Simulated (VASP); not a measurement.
# CdPd3 (Pm-3m) in VASP: further runs

The runs below take CdPd3 through single point, with PBEsol+D3(BJ).

Program: VASP 6.6.1. These are calculated values, not measurements. Logs are shortened: lines on timing, memory, paths and dates and some standing lists are left out, and cuts for length are marked.

## (1) The cell of the first run

Symmetry: Pm-3m, No. 221, cubic system. The conventional cell has a = 3.997 Å, b = 3.997 Å, c = 3.997 Å, α = 90.00°, β = 90.00°, γ = 90.00°. Cd (site symmetry m-3m) has 12 Pd at 2.83 Å within 3.7 Å. Pd (site symmetry 4/mmm) has 4 Cd at 2.83 Å and 8 Pd at 2.83 Å within 3.7 Å.

## (2) Single point, PBEsol+D3(BJ)

Input file INCAR:

```
SYSTEM = CdPd3
ALGO = Normal
EDIFF = 1E-6
ENCUT = 500
GGA = PS
GGA_COMPAT = .False.
ISIF = 2
ISMEAR = 1
IVDW = 12
LASPH = .True.
LCHARG = .False.
LREAL = .False.
LWAVE = .False.
NBANDS = 29
NELM = 120
PREC = Accurate
SIGMA = 0.3
```

Input file KPOINTS:

```
k-points
0
Gamma
  6 6 6
  0 0 0
```

Input file POSCAR:

```
CdPd3
1.0
    3.9969730000      0.0000000000      0.0000000000
    0.0000000000      3.9969730000      0.0000000000
    0.0000000000      0.0000000000      3.9969730000
Cd Pd
1 3
Direct
    0.0000000000      0.0000000000      0.0000000000
    0.0000000000      0.5000000000      0.5000000000
    0.5000000000      0.0000000000      0.5000000000
    0.5000000000      0.5000000000      0.0000000000
```

Potentials or basis: VASP PAW PBE potentials, release 64 (Cd, Pd).

Launch:

```console
$ cat potpaw_PBE.64/Cd/POTCAR potpaw_PBE.64/Pd/POTCAR > POTCAR
$ mpirun -np 1 vasp_std > vasp.out
```

OUTCAR:

```text
SYSTEM = CdPd3
   EDIFF = 1E-6
   ENCUT = 500
   GGA = PS
   ISIF = 2
   ISMEAR = 1
   IVDW = 12
   LASPH = .True.
   LREAL = .False.
   NELM = 120
   PREC = Accurate
 IVDW          = 12

 ion  position               nearest neighbor table
   1  0.000  0.000  0.000-   2 2.83   3 2.83   4 2.83   2 2.83   3 2.83   2 2.83   4 2.83   2 2.83
                             3 2.83   4 2.83   3 2.83   4 2.83
   2  0.000  0.500  0.500-   1 2.83   3 2.83   4 2.83   1 2.83   4 2.83   1 2.83   3 2.83   1 2.83
                             3 2.83   4 2.83   4 2.83   3 2.83
   3  0.500  0.000  0.500-   1 2.83   2 2.83   4 2.83   1 2.83   4 2.83   2 2.83   4 2.83   4 2.83
                             1 2.83   2 2.83   1 2.83   2 2.83
   4  0.500  0.500  0.000-   1 2.83   2 2.83   3 2.83   2 2.83   3 2.83   1 2.83   3 2.83   3 2.83
                             1 2.83   2 2.83   2 2.83   1 2.83

  LATTYP: Found a simple cubic cell.
 ALAT       =     3.9969730000

  Lattice vectors:

 A1 = (   3.9969730000,   0.0000000000,   0.0000000000)
 A2 = (   0.0000000000,   3.9969730000,   0.0000000000)
 A3 = (   0.0000000000,   0.0000000000,   3.9969730000)

Analysis of symmetry for initial positions (statically):
=====================================================================
 Subroutine PRICEL returns:
 Original cell was already a primitive cell.

 Routine SETGRP: Setting up the symmetry group for a
 simple cubic supercell.

 Subroutine GETGRP returns: Found 48 space group operations
 (whereof 48 operations were pure point group operations)
 out of a pool of 48 trial point group operations.

The static configuration has the point symmetry O_h .

Analysis of symmetry for dynamics (positions and initial velocities):
=====================================================================
 Subroutine PRICEL returns:
 Original cell was already a primitive cell.

 Routine SETGRP: Setting up the symmetry group for a
 simple cubic supercell.

 Subroutine GETGRP returns: Found 48 space group operations
 (whereof 48 operations were pure point group operations)
 out of a pool of 48 trial point group operations.

The dynamic configuration has the point symmetry O_h .

 Subroutine INISYM returns: Found 48 space group operations
 (whereof 48 operations are pure point group operations),
 and found     1 'primitive' translations

----------------------------------------------------------------------------------------

                                     Primitive cell

  volume of cell :      63.8548

  direct lattice vectors                    reciprocal lattice vectors
     3.996973000  0.000000000  0.000000000     0.250189331  0.000000000  0.000000000
     0.000000000  3.996973000  0.000000000     0.000000000  0.250189331  0.000000000
     0.000000000  0.000000000  3.996973000     0.000000000  0.000000000  0.250189331

  length of vectors
     3.996973000  3.996973000  3.996973000     0.250189331  0.250189331  0.250189331

  position of ions in fractional coordinates (direct lattice)
     0.000000000  0.000000000  0.000000000
     0.000000000  0.500000000  0.500000000
     0.500000000  0.000000000  0.500000000
     0.500000000  0.500000000  0.000000000

  ion indices of the primitive-cell ions
   primitive index   ion index
                 1           1
                 2           2
                 3           3
                 4           4

----------------------------------------------------------------------------------------

 KPOINTS: k-points

Automatic generation of k-mesh.
 Grid dimensions read from file:
 generate k-points for:    6    6    6

 Generating k-lattice:

  Cartesian coordinates                     Fractional coordinates (reciprocal lattice)
     0.041698222  0.000000000  0.000000000     0.166666667  0.000000000  0.000000000
     0.000000000  0.041698222  0.000000000     0.000000000  0.166666667  0.000000000
     0.000000000  0.000000000  0.041698222     0.000000000  0.000000000  0.166666667

  Length of vectors
     0.041698222  0.041698222  0.041698222

  Shift w.r.t. Gamma in fractional coordinates (k-lattice)
     0.000000000  0.000000000  0.000000000

 Subroutine IBZKPT returns following result:
 ===========================================

 Found     20 irreducible k-points:

 Following reciprocal coordinates:
            Coordinates               Weight
  0.000000  0.000000  0.000000      1.000000
  0.166667  0.000000  0.000000      6.000000
  0.333333  0.000000  0.000000      6.000000
  0.500000  0.000000  0.000000      3.000000
  0.166667  0.166667  0.000000     12.000000
  0.333333  0.166667  0.000000     24.000000
[... 12 lines left out ...]
  0.500000  0.500000  0.333333      6.000000
  0.500000  0.500000  0.500000      1.000000
   k-points           NKPTS =     20   k-points in BZ     NKDIM =     20   number of bands    NBANDS=     29
   number of dos      NEDOS =    301   number of ions     NIONS =      4
   total plane-waves  NPLWV =  27000
   dimension x,y,z NGX =    30 NGY =   30 NGZ =   30
   dimension x,y,z NGXF=    60 NGYF=   60 NGZF=   60
   ions per type =               1   3
   NGX,Y,Z   is equivalent  to a cutoff of  12.48, 12.48, 12.48 a.u.
   NGXF,Y,Z  is equivalent  to a cutoff of  24.96, 24.96, 24.96 a.u.
 SYSTEM =  CdPd3
   PREC   = accura    normal or accurate (medium, high low for compatibility)
   ISTART =      0    job   : 0-new  1-cont  2-samecut
   ICHARG =      2    charge: 1-file 2-atom 10-const
   ISPIN  =      1    spin polarized calculation?
   LNONCOLLINEAR =      F non collinear calculations
   LSORBIT =      F    spin-orbit coupling
   LASPH  =      T    aspherical Exc in radial PAW
   ENCUT  =  500.0 eV  36.75 Ry    6.06 a.u.   7.29  7.29  7.29*2*pi/ulx,y,z
   NELM   =    120;   NELMIN=  2; NELMDL= -5     # of ELM steps
   EDIFF  = 0.1E-05   stopping-criterion for ELM
   LREAL  =      F    real-space projection
   EDIFFG = 0.1E-04   stopping-criterion for IOM
   NSW    =      0    number of steps for IOM
   IBRION =     -1    ionic relax: 0-MD 1-quasi-New 2-CG
   NFREE  =      0    steps in history (QN), initial steepest desc. (CG)
   ISIF   =      2    stress and relaxation
   ISYM   =      2    0-nonsym 1-usesym 2-fastsym
   POTIM  = 0.5000    time-step for ionic-motion
   TEBEG  =    0.0;   TEEND  =   0.0 temperature during run
   PSTRESS=    0.0 pullay stress
   NELECT =      42.0000    total number of electrons
   NUPDOWN=      -1.0000    fix difference up-down
   EMIN   =  10.00;   EMAX   =-10.00  energy-range for DOS
   EFERMI =   0.00;   METHOD = LEGACY
   ISMEAR =     1;   SIGMA  =   0.30  broadening in eV -4-tet -1-fermi 0-gaus
   EFERMI_NEDOS =   21; number of points for ismear=-14 and -15
   IALGO  =     38    algorithm
   IMIX   =      4    mixing-type and parameters
     AMIX     =   0.40;   BMIX     =  1.00
     AMIX_MAG =   1.60;   BMIX_MAG =  1.00
  volume/ion in A,a.u.               =      15.96       107.73
  Fermi-wavevector in a.u.,A,eV,Ry     =   1.423727  2.690454 27.578989  2.026998
  Thomas-Fermi vector in A             =   2.544294
   LORBIT       =      0    0 simple, 1 ext, 2 COOP (PROOUT), +10 PAW based schemes
   GGA     = PS    functional components
   LHFCALC =     F    Hartree Fock is set to
   AEXX    =    0.0000 exact exchange contribution
   IVDW    =    12    specifies the selected vdW correction
   LEPSILON=     F    determine dielectric tensor
   LRPA    =     F    only Hartree local field effects (RPA)
 non-spin polarized calculation
 Methfessel and Paxton  Order N= 1 SIGMA  =   0.30
  energy-cutoff  :      500.00
  volume of cell :       63.85
 maximum number of plane-waves:      1647
 NGX is ok and might be reduce to    30
   NGX = 15   NGY = 15   NGZ = 15

 number of electron      41.9999971 magnetization

 Free energy of the ion-electron system (eV)
  ---------------------------------------------------
  ext. energy  EPLUGINS =         0.00000000
  ---------------------------------------------------
  free energy    TOTEN  =       -19.98352847 eV

  energy without entropy =      -19.94498076  energy(sigma->0) =      -19.97067923

 E-fermi :   7.2951     XC(G=0): -12.8790

 val. band max:        7.2885419123   @ k =   0.3333   0.3333   0.3333
 cond. band min:       7.3165372169   @ k =   0.1667   0.1667   0.0000
 fundamental gap:      0.0279953046
 Fermi energy:         7.2950787438

 k-point     1 :       0.0000    0.0000    0.0000
  band No.  band energies     occupation
      1      -1.1038      2.00000
      2      -1.1038      2.00000
      3      -0.9157      2.00000
      4      -0.9157      2.00000
      5      -0.9157      2.00000
      6      -0.4085      2.00000
[... 21 lines left out ...]
     28      18.6188      0.00000
     29      18.6188      0.00000

 k-point     2 :       0.1667    0.0000    0.0000
  band No.  band energies     occupation
      1      -1.0558      2.00000
      2      -1.0182      2.00000
      3      -0.8976      2.00000
      4      -0.8698      2.00000
      5      -0.8698      2.00000
      6      -0.0998      2.00000
[... 21 lines left out ...]
     28      18.2479      0.00000
     29      18.2479      0.00000

 k-point     3 :       0.3333    0.0000    0.0000
  band No.  band energies     occupation
      1      -0.9590      2.00000
      2      -0.8609      2.00000
      3      -0.8479      2.00000
      4      -0.7722      2.00000
      5      -0.7722      2.00000
      6       0.8026      2.00000
[... 21 lines left out ...]
     28      16.6069      0.00000
     29      17.5049      0.00000

 k-point     4 :       0.5000    0.0000    0.0000
  band No.  band energies     occupation
      1      -0.9103      2.00000
      2      -0.8422      2.00000
      3      -0.7608      2.00000
      4      -0.7201      2.00000
      5      -0.7201      2.00000
      6       2.0207      2.00000
[... 21 lines left out ...]
     28      16.6189      0.00000
     29      16.7065      0.00000

 k-point     5 :       0.1667    0.1667    0.0000
  band No.  band energies     occupation
      1      -1.0053      2.00000
      2      -0.9486      2.00000
      3      -0.8656      2.00000
      4      -0.8459      2.00000
      5      -0.8458      2.00000
      6       0.2055      2.00000
[... 21 lines left out ...]
     28      17.6318      0.00000
     29      18.5890      0.00000
[... 382 lines left out ...]
     28      16.9635      0.00000
     29      21.9962      0.00000

 k-point    18 :       0.5000    0.3333    0.3333
  band No.  band energies     occupation
      1      -0.9506      2.00000
      2      -0.9451      2.00000
      3      -0.9248      2.00000
      4      -0.6312      2.00000
      5      -0.5572      2.00000
      6       1.9442      2.00000
[... 21 lines left out ...]
     28      15.4370      0.00000
     29      22.3053      0.00000

 k-point    19 :       0.5000    0.5000    0.3333
  band No.  band energies     occupation
      1      -1.0139      2.00000
      2      -0.9659      2.00000
      3      -0.9659      2.00000
      4      -0.6097      2.00000
      5      -0.5387      2.00000
      6       1.8041      2.00000
[... 21 lines left out ...]
     28      13.9763      0.00000
     29      22.6767      0.00000

 k-point    20 :       0.5000    0.5000    0.5000
  band No.  band energies     occupation
      1      -1.0371      2.00000
      2      -1.0371      2.00000
      3      -1.0371      2.00000
      4      -0.5597      2.00000
      5      -0.5597      2.00000
      6       1.6361      2.00000
[... 21 lines left out ...]
     28      13.0688     -0.00000
     29      23.2660      0.00000

------------------------ aborting loop because EDIFF is reached ----------------------------------------

 Edisp (eV)   -2.28698

 E8    (eV) :    -1.5282

  FORCE on cell =-STRESS in cart. coord.  units (eV):
  Direction    XX          YY          ZZ          XY          YZ          ZX
  --------------------------------------------------------------------------------------
  -------------------------------------------------------------------------------------
  Total      -4.07094    -4.07094    -4.07094     0.00000     0.00000    -0.00000
  in kB    -102.14368  -102.14368  -102.14368     0.00000     0.00000    -0.00000
  external pressure =     -102.14 kB  Pullay stress =        0.00 kB

 VOLUME and BASIS-vectors are now :
 -----------------------------------------------------------------------------
  energy-cutoff  :      500.00
  volume of cell :       63.85
      direct lattice vectors                 reciprocal lattice vectors
     3.996973000  0.000000000  0.000000000     0.250189331  0.000000000  0.000000000
     0.000000000  3.996973000  0.000000000     0.000000000  0.250189331  0.000000000
     0.000000000  0.000000000  3.996973000     0.000000000  0.000000000  0.250189331

 POSITION                                       TOTAL-FORCE (eV/Angst)
 -----------------------------------------------------------------------------------
      0.00000      0.00000      0.00000         0.000000      0.000000      0.000000
      0.00000      1.99849      1.99849         0.000000      0.000000      0.000000
      1.99849      0.00000      1.99849         0.000000      0.000000      0.000000
      1.99849      1.99849      0.00000         0.000000      0.000000      0.000000
 -----------------------------------------------------------------------------------
    total drift:                                0.000000      0.000000     -0.000000

  FREE ENERGIE OF THE ION-ELECTRON SYSTEM (eV)
  ---------------------------------------------------
  free  energy   TOTEN  =       -22.2705044868 eV

  energy  without entropy=      -22.2319567771  energy(sigma->0) =      -22.25765525
```

Wall time 51 s (1 thread of Intel Xeon 8259CL, shared host); peak memory 0.19 GiB.

What came out:

* Free energy: -22.2705 eV
* Pressure: -10.2 GPa
* Band gap on the k mesh: zero (bands 21 and 22 overlap by 0.54 eV)
* Dispersion energy per atom: -0.572 eV

Caveat: three body term missing; the cell stands under tension; the PAW data sets were made with another functional, which shifts forces and pressure a little.

## (3) Single point, PBEsol+D3(BJ)

This run uses another cell than the first one, of 16.28 Å³/atom.

Input file INCAR:

```
SYSTEM = CdPd3
PREC = Accurate ; ENCUT = 500
EDIFF = 1E-6 ; ISMEAR = 1
SIGMA = 0.3 ; LREAL = .FALSE.
LASPH = .TRUE. ; NELM = 120
ALGO = Normal ; ISIF = 2
LWAVE = .FALSE. ; LCHARG = .TRUE.
GGA = PS ; IVDW = 12
LELF = .TRUE. ; LVHAR = .TRUE.
NBANDS = 29 ; GGA_COMPAT = .FALSE.
```

Input file KPOINTS:

```
Automatic mesh
0
G
  6 6 6
  0 0 0
```

Input file POSCAR:

```
CdPd3
1.0
    4.0234437913      0.0000000000      0.0000000000
    0.0000000000      4.0234437913      0.0000000000
    0.0000000000      0.0000000000      4.0234437913
Cd Pd
1 3
Direct
    0.0000000000      0.0000000000      0.0000000000
    0.0000000000      0.5000000000      0.5000000000
    0.5000000000      0.0000000000      0.5000000000
    0.5000000000      0.5000000000      0.0000000000
```

Potentials or basis: VASP PAW PBE potentials, release 64 (Cd, Pd).

Launch:

```console
$ cat potpaw_PBE.64/Cd/POTCAR potpaw_PBE.64/Pd/POTCAR > POTCAR
$ mpirun -np 1 vasp_std > vasp.out
```

OUTCAR:

```text
SYSTEM = CdPd3
   PREC = Accurate
   ENCUT = 500
   EDIFF = 1E-6
   ISMEAR = 1
   LREAL = .FALSE.
   LASPH = .TRUE.
   NELM = 120
   ISIF = 2
   GGA = PS
   IVDW = 12
 IVDW          = 12

 ion  position               nearest neighbor table
   1  0.000  0.000  0.000-   2 2.85   3 2.85   4 2.85   2 2.85   3 2.85   2 2.85   4 2.85   2 2.85
                             3 2.85   4 2.85   3 2.85   4 2.85
   2  0.000  0.500  0.500-   1 2.85   3 2.85   4 2.85   1 2.85   4 2.85   1 2.85   3 2.85   1 2.85
                             3 2.85   4 2.85   4 2.85   3 2.85
   3  0.500  0.000  0.500-   1 2.85   2 2.85   4 2.85   1 2.85   4 2.85   2 2.85   4 2.85   4 2.85
[... 843 lines left out ...]
  -------------------------------------------------------------------------------------
  Total      -5.14131    -5.14131    -5.14131     0.00000    -0.00000     0.00000
  in kB    -126.47086  -126.47086  -126.47086     0.00000    -0.00000     0.00000
  external pressure =     -126.47 kB  Pullay stress =        0.00 kB

 VOLUME and BASIS-vectors are now :
 -----------------------------------------------------------------------------
  energy-cutoff  :      500.00
  volume of cell :       65.13
      direct lattice vectors                 reciprocal lattice vectors
     4.023443791  0.000000000  0.000000000     0.248543301  0.000000000  0.000000000
     0.000000000  4.023443791  0.000000000     0.000000000  0.248543301  0.000000000
     0.000000000  0.000000000  4.023443791     0.000000000  0.000000000  0.248543301

 POSITION                                       TOTAL-FORCE (eV/Angst)
 -----------------------------------------------------------------------------------
      0.00000      0.00000      0.00000         0.000000      0.000000      0.000000
      0.00000      2.01172      2.01172         0.000000      0.000000      0.000000
      2.01172      0.00000      2.01172         0.000000      0.000000      0.000000
      2.01172      2.01172      0.00000         0.000000      0.000000      0.000000
 -----------------------------------------------------------------------------------
    total drift:                                0.000000      0.000000     -0.000000

  FREE ENERGIE OF THE ION-ELECTRON SYSTEM (eV)
  ---------------------------------------------------
  free  energy   TOTEN  =       -22.1794668370 eV

  energy  without entropy=      -22.1408236294  energy(sigma->0) =      -22.16658577
```

OSZICAR:

```text
N       E                     dE             d eps       ncg     rms          rms(c)
DAV:   1     0.293978963956E+03    0.29398E+03   -0.21678E+04  1176   0.141E+03
DAV:   2    -0.123226252794E+02   -0.30630E+03   -0.29331E+03  1228   0.349E+02
DAV:   3    -0.207832561772E+02   -0.84606E+01   -0.83786E+01  1318   0.653E+01
DAV:   4    -0.208392675303E+02   -0.56011E-01   -0.56000E-01  1285   0.493E+00
DAV:   5    -0.208401204928E+02   -0.85296E-03   -0.85295E-03  1303   0.686E-01    0.120E+01
DAV:   6    -0.200389955596E+02    0.80112E+00   -0.23586E+00  1255   0.132E+01    0.652E+00
DAV:   7    -0.199595741874E+02    0.79421E-01   -0.18841E-01  1279   0.420E+00    0.430E+00
DAV:   8    -0.199395533168E+02    0.20021E-01   -0.69799E-02  1295   0.231E+00    0.731E-01
DAV:   9    -0.199382768390E+02    0.12765E-02   -0.33649E-03  1290   0.477E-01    0.167E-01
DAV:  10    -0.199382231414E+02    0.53698E-04   -0.22497E-04  1285   0.924E-02    0.646E-02
DAV:  11    -0.199382244907E+02   -0.13493E-05   -0.80387E-06  1303   0.208E-02    0.298E-02
DAV:  12    -0.199382255737E+02   -0.10830E-05   -0.12780E-06   925   0.842E-03    0.250E-03
DAV:  13    -0.199382256341E+02   -0.60470E-07   -0.15955E-07   705   0.362E-03
   1 F= -.22179467E+02 E0= -.22166586E+02  d E =-.386432E-01
```

Run time: 66 s. Hardware: 1 thread of Intel Xeon 8259CL, shared host; peak memory 0.19 GiB.

What came out:

| Item | Value |
| --- | --- |
| Free energy | -22.1795 eV |
| Pressure | -12.6 GPa |
| Band gap on the k mesh | zero (bands 21 and 22 overlap by 0.53 eV) |
| Dispersion energy per atom | -0.560 eV |

Caveat: three body term missing; the cell stands under tension; the PAW data sets were made with another functional, which shifts forces and pressure a little.

The gap in the log of VASP goes by the Fermi energy; the results here count the filled bands.